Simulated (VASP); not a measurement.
# Sr (P6_3/mmc) in VASP: single point with PBEsol

Aim: the single point of Sr with PBEsol.

All numbers are computed with VASP 6.6.1; they aren't measurements. Logs are shortened: lines on timing, memory, paths and dates and some standing lists are left out, and cuts for length are marked.

### Step 1. Starting point

The structure is hexagonal, space group P6_3/mmc (No. 194). Conventional cell: a = 4.310 Å, b = 4.310 Å, c = 7.050 Å, α = 90.00°, β = 90.00°, γ = 120.00°. Around Sr (site symmetry -6m2) lie 12 Sr at 4.31 Å.

This isn't the form of Sr at room conditions, which is fcc.

### Step 2. Single point, PBEsol

INCAR

```
SYSTEM = Sr
PREC = Accurate ; ENCUT = 520
EDIFF = 1E-7 ; ISMEAR = 0
SIGMA = 0.1 ; LREAL = .False.
LASPH = .True. ; NELM = 60
ALGO = Fast ; ISIF = 2
LWAVE = .False. ; LCHARG = .False.
GGA = PS ; NBANDS = 17
```

KPOINTS

```
regular mesh
0
Gamma
  6 6 4
  0 0 0
```

POSCAR

```
Sr
1.0
    4.3100000000      0.0000000000      0.0000000000
   -2.1550000000      3.7325694903      0.0000000000
    0.0000000000      0.0000000000      7.0500000000
Sr
2
Direct
    0.3333333333      0.6666666667      0.2500000000
    0.6666666667      0.3333333333      0.7500000000
```

Potentials or basis: VASP PAW PBE potentials, release 64 (Sr_sv).

Launch:

```
cat potpaw_PBE.64/Sr_sv/POTCAR > POTCAR
mpirun -np 1 vasp_std > vasp.out
```

OUTCAR:

```text
SYSTEM = Sr
   PREC = Accurate
   ENCUT = 520
   EDIFF = 1E-7
   ISMEAR = 0
   LREAL = .False.
   LASPH = .True.
   NELM = 60
   ISIF = 2
   GGA = PS

 ion  position               nearest neighbor table
   1  0.333  0.667  0.250-   2 4.31   2 4.31   2 4.31   2 4.31   2 4.31   2 4.31
   2  0.667  0.333  0.750-   1 4.31   1 4.31   1 4.31   1 4.31   1 4.31   1 4.31

  LATTYP: Found a hexagonal cell.
 ALAT       =     4.3100000000
 C/A-ratio  =     1.6357308585

  Lattice vectors:

 A1 = (   4.3100000000,   0.0000000000,   0.0000000000)
 A2 = (  -2.1550000000,   3.7325694903,   0.0000000000)
 A3 = (   0.0000000000,   0.0000000000,   7.0500000000)

Analysis of symmetry for initial positions (statically):
=====================================================================
 Subroutine PRICEL returns:
 Original cell was already a primitive cell.

 Routine SETGRP: Setting up the symmetry group for a
 hexagonal supercell.

 Subroutine GETGRP returns: Found 24 space group operations
 (whereof 12 operations were pure point group operations)
 out of a pool of 24 trial point group operations.

The static configuration has the point symmetry D_3d.
 The point group associated with its full space group is D_6h.

Analysis of symmetry for dynamics (positions and initial velocities):
=====================================================================
 Subroutine PRICEL returns:
 Original cell was already a primitive cell.

 Routine SETGRP: Setting up the symmetry group for a
 hexagonal supercell.

 Subroutine GETGRP returns: Found 24 space group operations
 (whereof 12 operations were pure point group operations)
 out of a pool of 24 trial point group operations.

The dynamic configuration has the point symmetry D_3d.
 The point group associated with its full space group is D_6h.

 Subroutine INISYM returns: Found 24 space group operations
 (whereof 12 operations are pure point group operations),
 and found     1 'primitive' translations

----------------------------------------------------------------------------------------

                                     Primitive cell

  volume of cell :     113.4160

  direct lattice vectors                    reciprocal lattice vectors
     4.310000000  0.000000000  0.000000000     0.232018561  0.133955979  0.000000000
    -2.155000000  3.732569490  0.000000000     0.000000000  0.267911958  0.000000000
     0.000000000  0.000000000  7.050000000     0.000000000  0.000000000  0.141843972

  length of vectors
     4.310000000  4.310000000  7.050000000     0.267911958  0.267911958  0.141843972

  position of ions in fractional coordinates (direct lattice)
     0.333333333  0.666666667  0.250000000
     0.666666667  0.333333333  0.750000000

  ion indices of the primitive-cell ions
   primitive index   ion index
                 1           1
                 2           2

----------------------------------------------------------------------------------------

 KPOINTS: regular mesh

Automatic generation of k-mesh.
 Grid dimensions read from file:
 generate k-points for:    6    6    4

 Generating k-lattice:

  Cartesian coordinates                     Fractional coordinates (reciprocal lattice)
     0.038669760  0.022325996  0.000000000     0.166666667  0.000000000  0.000000000
     0.000000000  0.044651993  0.000000000     0.000000000  0.166666667  0.000000000
     0.000000000  0.000000000  0.035460993     0.000000000  0.000000000  0.250000000

  Length of vectors
     0.044651993  0.044651993  0.035460993

  Shift w.r.t. Gamma in fractional coordinates (k-lattice)
     0.000000000  0.000000000  0.000000000

 Subroutine IBZKPT returns following result:
 ===========================================

 Found     21 irreducible k-points:

 Following reciprocal coordinates:
            Coordinates               Weight
  0.000000  0.000000  0.000000      1.000000
  0.166667  0.000000  0.000000      6.000000
  0.333333  0.000000  0.000000      6.000000
  0.500000  0.000000  0.000000      3.000000
  0.166667  0.166667  0.000000      6.000000
  0.333333  0.166667  0.000000     12.000000
[... 13 lines left out ...]
  0.333333  0.166667  0.500000     12.000000
  0.333333  0.333333  0.500000      2.000000
   k-points           NKPTS =     21   k-points in BZ     NKDIM =     21   number of bands    NBANDS=     17
   number of dos      NEDOS =    301   number of ions     NIONS =      2
   total plane-waves  NPLWV =  55296
   dimension x,y,z NGX =    32 NGY =   32 NGZ =   54
   dimension x,y,z NGXF=    64 NGYF=   64 NGZF=  108
   ions per type =               2
   NGX,Y,Z   is equivalent  to a cutoff of  12.34, 12.34, 12.73 a.u.
   NGXF,Y,Z  is equivalent  to a cutoff of  24.69, 24.69, 25.47 a.u.
 SYSTEM =  Sr
   PREC   = accura    normal or accurate (medium, high low for compatibility)
   ISTART =      0    job   : 0-new  1-cont  2-samecut
   ICHARG =      2    charge: 1-file 2-atom 10-const
   ISPIN  =      1    spin polarized calculation?
   LNONCOLLINEAR =      F non collinear calculations
   LSORBIT =      F    spin-orbit coupling
   LASPH  =      T    aspherical Exc in radial PAW
   ENCUT  =  520.0 eV  38.22 Ry    6.18 a.u.   8.01  8.01 13.11*2*pi/ulx,y,z
   NELM   =     60;   NELMIN=  2; NELMDL= -5     # of ELM steps
   EDIFF  = 0.1E-06   stopping-criterion for ELM
   LREAL  =      F    real-space projection
   EDIFFG = 0.1E-05   stopping-criterion for IOM
   NSW    =      0    number of steps for IOM
   IBRION =     -1    ionic relax: 0-MD 1-quasi-New 2-CG
   NFREE  =      0    steps in history (QN), initial steepest desc. (CG)
   ISIF   =      2    stress and relaxation
   ISYM   =      2    0-nonsym 1-usesym 2-fastsym
   POTIM  = 0.5000    time-step for ionic-motion
   TEBEG  =    0.0;   TEEND  =   0.0 temperature during run
   PSTRESS=    0.0 pullay stress
   NELECT =      20.0000    total number of electrons
   NUPDOWN=      -1.0000    fix difference up-down
   EMIN   =  10.00;   EMAX   =-10.00  energy-range for DOS
   EFERMI =   0.00;   METHOD = LEGACY
   ISMEAR =     0;   SIGMA  =   0.10  broadening in eV -4-tet -1-fermi 0-gaus
   EFERMI_NEDOS =   21; number of points for ismear=-14 and -15
   IALGO  =     68    algorithm
   IMIX   =      4    mixing-type and parameters
     AMIX     =   0.40;   BMIX     =  1.00
     AMIX_MAG =   1.60;   BMIX_MAG =  1.00
  volume/ion in A,a.u.               =      56.71       382.68
  Fermi-wavevector in a.u.,A,eV,Ry     =   0.918037  1.734838 11.466874  0.842791
  Thomas-Fermi vector in A             =   2.043073
   LORBIT       =      0    0 simple, 1 ext, 2 COOP (PROOUT), +10 PAW based schemes
   GGA     = PS    functional components
   LHFCALC =     F    Hartree Fock is set to
   AEXX    =    0.0000 exact exchange contribution
   IVDW    =     0    specifies the selected vdW correction
   LEPSILON=     F    determine dielectric tensor
   LRPA    =     F    only Hartree local field effects (RPA)
 non-spin polarized calculation
 RMM-DIIS sequential band-by-band and
 Gauss-broadening in eV      SIGMA  =   0.10
  energy-cutoff  :      520.00
  volume of cell :      113.42
 maximum number of plane-waves:      3090
   NGX = 17   NGY = 17   NGZ = 27

 number of electron      20.0000000 magnetization

 Free energy of the ion-electron system (eV)
  ---------------------------------------------------
  ext. energy  EPLUGINS =         0.00000000
  ---------------------------------------------------
  free energy    TOTEN  =        -3.63085460 eV

  energy without entropy =       -3.61166238  energy(sigma->0) =       -3.62125849

 E-fermi :   1.4052     XC(G=0):  -7.3369

 val. band max:        1.4045809864   @ k =   0.1667   0.0000   0.0000
 cond. band min:       1.4242939927   @ k =   0.1667   0.1667   0.0000
 fundamental gap:      0.0197130063
 Fermi energy:         1.4052377924

 k-point     1 :       0.0000    0.0000    0.0000
  band No.  band energies     occupation
      1     -35.1962      2.00000
      2     -35.1841      2.00000
      3     -17.2791      2.00000
      4     -17.1271      2.00000
      5     -17.1271      2.00000
      6     -17.1027      2.00000
[... 9 lines left out ...]
     16       4.0549      0.00000
     17       4.5593      0.00000

 k-point     2 :       0.1667    0.0000    0.0000
  band No.  band energies     occupation
      1     -35.1934      2.00000
      2     -35.1828      2.00000
      3     -17.2640      2.00000
      4     -17.1611      2.00000
      5     -17.1376      2.00000
      6     -17.1376      2.00000
[... 9 lines left out ...]
     16       4.1239      0.00000
     17       4.3897      0.00000

 k-point     3 :       0.3333    0.0000    0.0000
  band No.  band energies     occupation
      1     -35.1875      2.00000
      2     -35.1806      2.00000
      3     -17.2297      2.00000
      4     -17.2277      2.00000
      5     -17.2047      2.00000
      6     -17.1578      2.00000
[... 9 lines left out ...]
     16       4.8345      0.00000
     17       4.9960      0.00000

 k-point     4 :       0.5000    0.0000    0.0000
  band No.  band energies     occupation
      1     -35.1840      2.00000
      2     -35.1800      2.00000
      3     -17.2642      2.00000
      4     -17.2370      2.00000
      5     -17.2011      2.00000
      6     -17.1676      2.00000
[... 9 lines left out ...]
     16       5.5900      0.00000
     17       6.2866      0.00000
[... 283 lines left out ...]
      1     -35.1851      2.00000
      2     -35.1851      2.00000
      3     -17.2249      2.00000
      4     -17.2249      2.00000
      5     -17.1549      2.00000
      6     -17.1549      2.00000
[... 9 lines left out ...]
     16       4.0911      0.00000
     17       5.2273      0.00000

 k-point    20 :       0.3333    0.1667    0.5000
  band No.  band energies     occupation
      1     -35.1820      2.00000
      2     -35.1820      2.00000
      3     -17.2570      2.00000
      4     -17.2570      2.00000
      5     -17.1753      2.00000
      6     -17.1753      2.00000
[... 9 lines left out ...]
     16       4.1008      0.00000
     17       5.6047      0.00000

 k-point    21 :       0.3333    0.3333    0.5000
  band No.  band energies     occupation
      1     -35.1810      2.00000
      2     -35.1810      2.00000
      3     -17.2442      2.00000
      4     -17.2442      2.00000
      5     -17.2093      2.00000
      6     -17.2093      2.00000
[... 9 lines left out ...]
     16       4.1965      0.00000
     17       5.4376      0.00000

------------------------ aborting loop because EDIFF is reached ----------------------------------------

  FORCE on cell =-STRESS in cart. coord.  units (eV):
  Direction    XX          YY          ZZ          XY          YZ          ZX
  --------------------------------------------------------------------------------------
  -------------------------------------------------------------------------------------
  Total       -0.5771998     -0.5771998     -0.5847735     -0.0000000     -0.0000000      0.0000000
  in kB       -8.1538451     -8.1538451     -8.2608355     -0.0000000     -0.0000000      0.0000000
  external PRESSURE =      -8.1895085 kB  Pullay stress =       0.0000000 kB

 VOLUME and BASIS-vectors are now :
 -----------------------------------------------------------------------------
  energy-cutoff  :      520.00
  volume of cell :      113.42
      direct lattice vectors                 reciprocal lattice vectors
     4.310000000  0.000000000  0.000000000     0.232018561  0.133955979  0.000000000
    -2.155000000  3.732569490  0.000000000     0.000000000  0.267911958  0.000000000
     0.000000000  0.000000000  7.050000000     0.000000000  0.000000000  0.141843972

 POSITION                                       TOTAL-FORCE (eV/Angst)
 -----------------------------------------------------------------------------------
     -0.00000      2.48838      1.76250         0.000000     -0.000000      0.000000
      2.15500      1.24419      5.28750        -0.000000      0.000000      0.000000
 -----------------------------------------------------------------------------------
    total drift:                                0.000000     -0.000000      0.000000

  FREE ENERGIE OF THE ION-ELECTRON SYSTEM (eV)
  ---------------------------------------------------
  free  energy   TOTEN  =        -3.6308545991 eV

  energy  without entropy=       -3.6116623814  energy(sigma->0) =       -3.62125849
```

It took 33 s on 1 thread of Intel Xeon Platinum 8488C (Sapphire Rapids), shared host; peak memory 0.22 GiB.

What came out:

| Item | Value |
| --- | --- |
| Free energy | -3.6309 eV |
| Pressure | -0.8 GPa |
| Band gap on the k mesh | none (metal or under the smearing width) |

Caveat: the PAW data sets were made with another functional, which shifts forces and pressure a little.
